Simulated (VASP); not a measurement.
# ZnBr2: band edges, masses and strain

Wanted: where the band edges of ZnBr2 lie, how heavy the carriers are and how strain moves the gap. The start is a computed cell from the Materials Project.

Program: VASP 6.6.1. Level of theory: PBEsol; plane waves and PAW (Zn, Br), in the first sound run; inputs show where later runs differ. Results are calculated unless marked as measured.

### 1. Set-up

The structure is monoclinic, space group C2/m (No. 12). The conventional cell has a = 6.321 Å, b = 4.281 Å, c = 7.066 Å, α = 90.00°, β = 100.11°, γ = 90.00°. Nearest to Zn lie 6 Br at 2.42 to 2.86 Å. Nearest to Br lie 3 Zn at 2.42 to 2.86 Å. Farther neighbours and most contacts between anions are not listed.

### 2. Relaxation of the atoms

The cell is kept as given; the atoms are relaxed first, so that no residual force shifts the band edges.

INCAR reads:

```
SYSTEM = ZnBr2
PREC = Accurate
ENCUT = 400
EDIFF = 1E-06
NELM = 100
ISMEAR = 0
SIGMA = 0.02
LREAL = .FALSE.
ALGO = Normal
GGA = PS
NBANDS = 19
LORBIT = 11
LWAVE = .FALSE.
LCHARG = .FALSE.
KPAR = 4
IBRION = 2
NSW = 40
ISIF = 2
EDIFFG = -0.005
```

POSCAR reads:

```
ZnBr2
1.0
    3.1604700000     -2.1405320000      0.0000000000
    3.1604700000      2.1405320000      0.0000000000
   -1.2406700000      0.0000000000      6.9558430000
Zn Br
1 2
Direct
    0.0000000000      0.0000000000      0.0000000000
    0.2666130000      0.2666130000      0.7916030000
    0.7333870000      0.7333870000      0.2083970000
```

KPOINTS reads:

```
Automatic mesh
0
Gamma
8 8 4
0 0 0
```

PAW data sets: Zn and Br (PBE family, release 64).

Launch:

```bash
> mpirun -np 4 vasp_std
```

The program printed:

```text
[banner, memory and clock lines left out]
running    4 mpi-ranks, on    1 nodes
 distrk:  each k-point on    1 cores,    4 groups
 distr:  one band on    1 cores,    1 groups

 POSCAR found type information on POSCAR ZnBr
 POSCAR found :  2 types and       3 ions
|                                                                             |
|               ----> ADVICE to this user running VASP <----                  |
|                                                                             |
|     You enforced a specific xc type in the INCAR file but a different       |
|     [... a line on the potential file left out ...]
|     I HOPE YOU KNOW WHAT YOU ARE DOING!                                     |
|                                                                             |

 LDA part: xc-table for (Slater+PW92), standard interpolation
 POSCAR, INCAR and KPOINTS ok, starting setup
 FFT: planning ... GRIDC
 FFT: planning ... GRID_SOFT
 FFT: planning ... GRID
 WAVECAR not read
 entering main loop
       N       E                     dE             d eps       ncg     rms          rms(c)
DAV:   1     0.159306327147E+03    0.15931E+03   -0.10369E+04  2964   0.110E+03
DAV:   2     0.702064077252E+01   -0.15229E+03   -0.14653E+03  3558   0.252E+02
DAV:   3    -0.774885596828E+01   -0.14769E+02   -0.14717E+02  3437   0.838E+01
DAV:   4    -0.797497619631E+01   -0.22612E+00   -0.22599E+00  3650   0.115E+01
DAV:   5    -0.797666806181E+01   -0.16919E-02   -0.16918E-02  3525   0.919E-01    0.592E+00
DAV:   6    -0.757646955480E+01    0.40020E+00   -0.87080E-01  3359   0.321E+01    0.442E+00
DAV:   7    -0.754484120519E+01    0.31628E-01   -0.35972E-01  3394   0.430E+00    0.161E+00
DAV:   8    -0.754192551737E+01    0.29157E-02   -0.22786E-02  3748   0.200E+00    0.340E-01
DAV:   9    -0.754144488195E+01    0.48064E-03   -0.48301E-03  3516   0.148E+00    0.701E-02
DAV:  10    -0.754144848546E+01   -0.36035E-05   -0.72002E-04  3867   0.394E-01    0.464E-02
DAV:  11    -0.754147847723E+01   -0.29992E-04   -0.11938E-04  3250   0.156E-01    0.170E-02
DAV:  12    -0.754147988076E+01   -0.14035E-05   -0.45889E-05  3484   0.120E-01    0.782E-03
DAV:  13    -0.754147977427E+01    0.10649E-06   -0.47634E-06  3621   0.493E-02
   1 F= -.75414798E+01 E0= -.75414798E+01  d E =-.754148E+01
 curvature:   0.00 expect dE= 0.000E+00 dE for cont linesearch  0.000E+00
 trial: gam= 0.00000 g(F)=  0.374E-02 g(S)=  0.000E+00 ort = 0.000E+00 (trialstep = 0.100E+01)
 search vector abs. value=  0.374E-02
 bond charge predicted
       N       E                     dE             d eps       ncg     rms          rms(c)
DAV:   1    -0.754373230260E+01   -0.22524E-02   -0.24383E-01  2979   0.230E+00    0.248E-01
DAV:   2    -0.754465443361E+01   -0.92213E-03   -0.99860E-03  3429   0.577E-01    0.771E-02
DAV:   3    -0.754463399612E+01    0.20437E-04   -0.77241E-05  3675   0.815E-02    0.555E-02
DAV:   4    -0.754462713939E+01    0.68567E-05   -0.46443E-05  3373   0.495E-02    0.202E-02
DAV:   5    -0.754462807810E+01   -0.93871E-06   -0.71013E-06  3197   0.232E-02
   2 F= -.75446281E+01 E0= -.75446281E+01  d E =-.314830E-02
[...]
3 F= -.75473147E+01 E0= -.75473147E+01  d E =-.583496E-02
[...]
4 F= -.75473170E+01 E0= -.75473170E+01  d E =-.583720E-02
[...]
5 F= -.75474730E+01 E0= -.75474730E+01  d E =-.156042E-03
[...]
6 F= -.75478407E+01 E0= -.75478407E+01  d E =-.523733E-03
 curvature:  -3.98 expect dE=-0.160E-03 dE for cont linesearch -0.158E-03
 ZBRENT: increasing intervall
 opt :  14.1447  next Energy=    -7.548131 (dE=-0.814E-03)
 bond charge predicted
       N       E                     dE             d eps       ncg     rms          rms(c)
DAV:   1    -0.754609245200E+01    0.17479E-02   -0.57134E-01  2973   0.347E+00    0.247E-01
DAV:   2    -0.754817665604E+01   -0.20842E-02   -0.22497E-02  3258   0.879E-01    0.847E-02
DAV:   3    -0.754813454880E+01    0.42107E-04   -0.16443E-04  3747   0.100E-01    0.593E-02
DAV:   4    -0.754810878500E+01    0.25764E-04   -0.13496E-04  3283   0.716E-02    0.163E-02
DAV:   5    -0.754811025582E+01   -0.14708E-05   -0.22184E-05  3183   0.305E-02    0.600E-03
DAV:   6    -0.754811008466E+01    0.17116E-06   -0.29637E-07  1879   0.507E-03
   7 F= -.75481101E+01 E0= -.75481101E+01  d E =-.793108E-03
 curvature:  -7.32 expect dE=-0.257E-05 dE for cont linesearch -0.227E-05
 trial: gam= 0.00000 g(F)=  0.352E-06 g(S)=  0.000E+00 ort =-0.612E-05 (trialstep = 0.396E+01)
 search vector abs. value=  0.352E-06
 reached required accuracy - stopping structural energy minimisation
```

Wall time 37 s (4 MPI ranks of Intel Xeon 6975P-C (Granite Rapids), shared host); peak memory 0.99 GiB; 2.4 min of CPU time.

Lines that name or quote the potential files are left out of all logs, and their timing lines are given in words.

From OUTCAR (step 2):

```text
ion  position               nearest neighbor table
   1  0.000  0.000  0.000-   2 2.42   3 2.42   3 2.86   3 2.86   2 2.86   2 2.86
   2  0.267  0.267  0.792-   1 2.42   1 2.86   1 2.86
   3  0.733  0.733  0.208-   1 2.42   1 2.86   1 2.86

  LATTYP: Found a base centered monoclinic cell.
 ALAT       =     6.3209400000
 B/A-ratio  =     0.6772828092
 C/A-ratio  =     1.1178119037
 COS(beta)  =    -0.1755924679

 Subroutine GETGRP returns: Found  4 space group operations
 (whereof  4 operations were pure point group operations)

The static configuration has the point symmetry C_2h.

 Found     78 irreducible k-points:

   k-points           NKPTS =     78   k-points in BZ     NKDIM =     78   number of bands    NBANDS=     19

   dimension x,y,z NGX =    28 NGY =   28 NGZ =   48
   dimension x,y,z NGXF=    56 NGYF=   56 NGZF=   96

   ENCUT  =  400.0 eV  29.40 Ry    5.42 a.u.   6.22  6.22 11.52*2*pi/ulx,y,z

   NELECT =      26.0000    total number of electrons

 k-points in reciprocal lattice and weights: Automatic mesh
   0.00000000  0.00000000  0.00000000       0.004
   0.12500000  0.00000000  0.00000000       0.016
   0.25000000  0.00000000  0.00000000       0.016
   0.37500000  0.00000000  0.00000000       0.016
   0.50000000  0.00000000  0.00000000       0.008
   0.12500000  0.12500000  0.00000000       0.008
   0.25000000  0.12500000  0.00000000       0.016
   0.37500000  0.12500000  0.00000000       0.016
   0.50000000  0.12500000  0.00000000       0.016
[...]
-0.37500000  0.37500000  0.50000000       0.008
   0.50000000  0.50000000  0.50000000       0.004

 average (electrostatic) potential at core
       1 -38.8092       2 -65.3931       3 -65.3931

 E-fermi :  -1.1401

 k-point     1 :       0.0000    0.0000    0.0000
  band No.  band energies     occupation
    ...
      9      -2.1775      2.00000
     10      -1.7504      2.00000
     11      -1.5640      2.00000
     12      -1.4093      2.00000
     13      -1.3406      2.00000
     14       1.8391      0.00000
     15       3.7203      0.00000
     16       5.1652      0.00000
     17       6.9875      0.00000
     18       7.7905      0.00000
    ...

 k-point     2 :       0.1250    0.0000    0.0000
  band No.  band energies     occupation
    ...
      9      -2.5196      2.00000
     10      -2.1133      2.00000
     11      -1.8433      2.00000
     12      -1.4621      2.00000
     13      -1.3085      2.00000
     14       2.3278      0.00000
     15       4.2209      0.00000
     16       5.1366      0.00000
     17       6.9800      0.00000
     18       8.0840      0.00000
    ...

 k-point     3 :       0.2500    0.0000    0.0000
  band No.  band energies     occupation
    ...
      9      -3.3121      2.00000
     10      -2.7469      2.00000
     11      -2.1178      2.00000
     12      -1.4908      2.00000
     13      -1.3220      2.00000
     14       2.8759      0.00000
     15       4.6820      0.00000
     16       5.6980      0.00000
     17       7.3540      0.00000
     18       8.0533      0.00000
    ...

  Total       -0.9741714     -1.8145067     -0.1752051      0.0000000      0.0000000      0.0029166
  in kB      -16.5841347    -30.8898638     -2.9826626      0.0000000      0.0000000      0.0496524
  external PRESSURE =     -16.8188870 kB  Pullay stress =       0.0000000 kB

  energy-cutoff  :      400.00
  volume of cell :       94.11
      direct lattice vectors                 reciprocal lattice vectors
     3.160470000 -2.140532000  0.000000000     0.158204318 -0.233586791  0.028217910
     3.160470000  2.140532000  0.000000000     0.158204318  0.233586791  0.028217910
    -1.240670000  0.000000000  6.955843000     0.000000000  0.000000000  0.143764027

 POSITION                                       TOTAL-FORCE (eV/Angst)
 -----------------------------------------------------------------------------------
      0.00000      0.00000      0.00000         0.000000      0.000000      0.000000
      0.72001      0.00000      5.54361        -0.001908      0.000000     -0.000038
      4.36026      0.00000      1.41223         0.001908      0.000000      0.000038
 -----------------------------------------------------------------------------------
    total drift:                                0.000000      0.000000      0.000000

  FREE ENERGIE OF THE ION-ELECTRON SYSTEM (eV)
  ---------------------------------------------------
  free  energy   TOTEN  =        -7.5481100847 eV

  energy  without entropy=       -7.5481100847  energy(sigma->0) =       -7.54811008

 reached required accuracy - stopping structural energy minimisation

 total charge
# of ion       s       p       d       tot
------------------------------------------
    1        0.459   0.326   9.811  10.596
    2        1.608   3.210   0.017   4.835
    3        1.608   3.210   0.017   4.835
--------------------------------------------------
tot          3.675   6.746   9.845  20.266

[... 3 further parts left out ...]
```

CONTCAR:

```
ZnBr2
   1.00000000000000
     3.1604700000000001   -2.1405319999999999    0.0000000000000000
     3.1604700000000001    2.1405319999999999    0.0000000000000000
    -1.2406699999999999    0.0000000000000000    6.9558429999999998
  Zn              Br
     1     2
Direct
     0.0000000000000000    0.0000000000000000    0.0000000000000000
     0.2703384834275216    0.2703384834275216    0.7969717344969598
     0.7296615165724785    0.7296615165724785    0.2030282655030402
```

The gap is read on the k-mesh alone, so it is an upper bound where the band edges lie off the mesh. The PAW data sets were made with PBE, which is usual practice but a small mismatch for other functionals. The run keeps the 4 symmetry operations of its start, so it cannot find a distortion of lower symmetry.

Relaxation path:

```tsv
step	energy less that of the first step (eV)	largest force (eV/Å)
1	0.0000	0.1969
2	-0.0031	0.1348
3	-0.0058	0.0361
4	-0.0058	0.0348
5	-0.0060	0.0309
6	-0.0064	0.0204
7	-0.0066	0.0019
```

The atoms that moved most (Å):

```tsv
atom	dx	dy	dz	length
Br2	0.017	0.000	0.037	0.041
Br3	-0.017	0.000	-0.037	0.041
```

Final coordinates:

```cif
data_structure
_symmetry_space_group_name_H-M 'P 1'
_symmetry_Int_Tables_number 1
_cell_length_a 3.8171
_cell_length_b 3.8171
_cell_length_c 7.0656
_cell_angle_alpha 98.360
_cell_angle_beta 98.360
_cell_angle_gamma 68.218
_cell_volume 94.11
loop_
_atom_site_label
_atom_site_type_symbol
_atom_site_fract_x
_atom_site_fract_y
_atom_site_fract_z
_atom_site_occupancy
Zn1 Zn 0.00000 0.00000 0.00000 1
Br2 Br 0.27034 0.27034 0.79697 1
Br3 Br 0.72966 0.72966 0.20303 1
```

Numbers from this step:

```
SCF cycles                     : 42
electrons                      : 26
bands                          : 19
irreducible k-points           : 78
symmetry operations            : 4
free energy (TOTEN)            : -7.548 eV
Fermi energy                   : -1.140 eV
pressure                       : -1.682 GPa
metallic                       : no
valence top at k               : 0.5, 0, 0.5
conduction bottom at k         : 0, 0, 0
least direct gap at k          : 0, 0, 0
gap on the k-mesh              : 3.085 eV
least direct gap on the k-mesh : 3.180 eV
```

The relaxation ends 2.2 meV an atom lower, with a largest force of 0.0019 eV/Å.

[end of part 1 of 11]

[Lines on the potential files, build, host, timing and source positions are cut from VASP's logs without a mark.]

[Logs are printed without paths, hosts, clocks, repeated set-up lines and the standing remarks that a program may print on its own settings, such as how far it seeks lower states.]

[Hosts, paths, dates, database ids (printed as entryN), source tags and the programs' standing remarks are cut or masked in the printed files.]

[In band tables of VASP the shares of atoms and orbitals are scaled to a sum of 1 inside the atoms' spheres.]
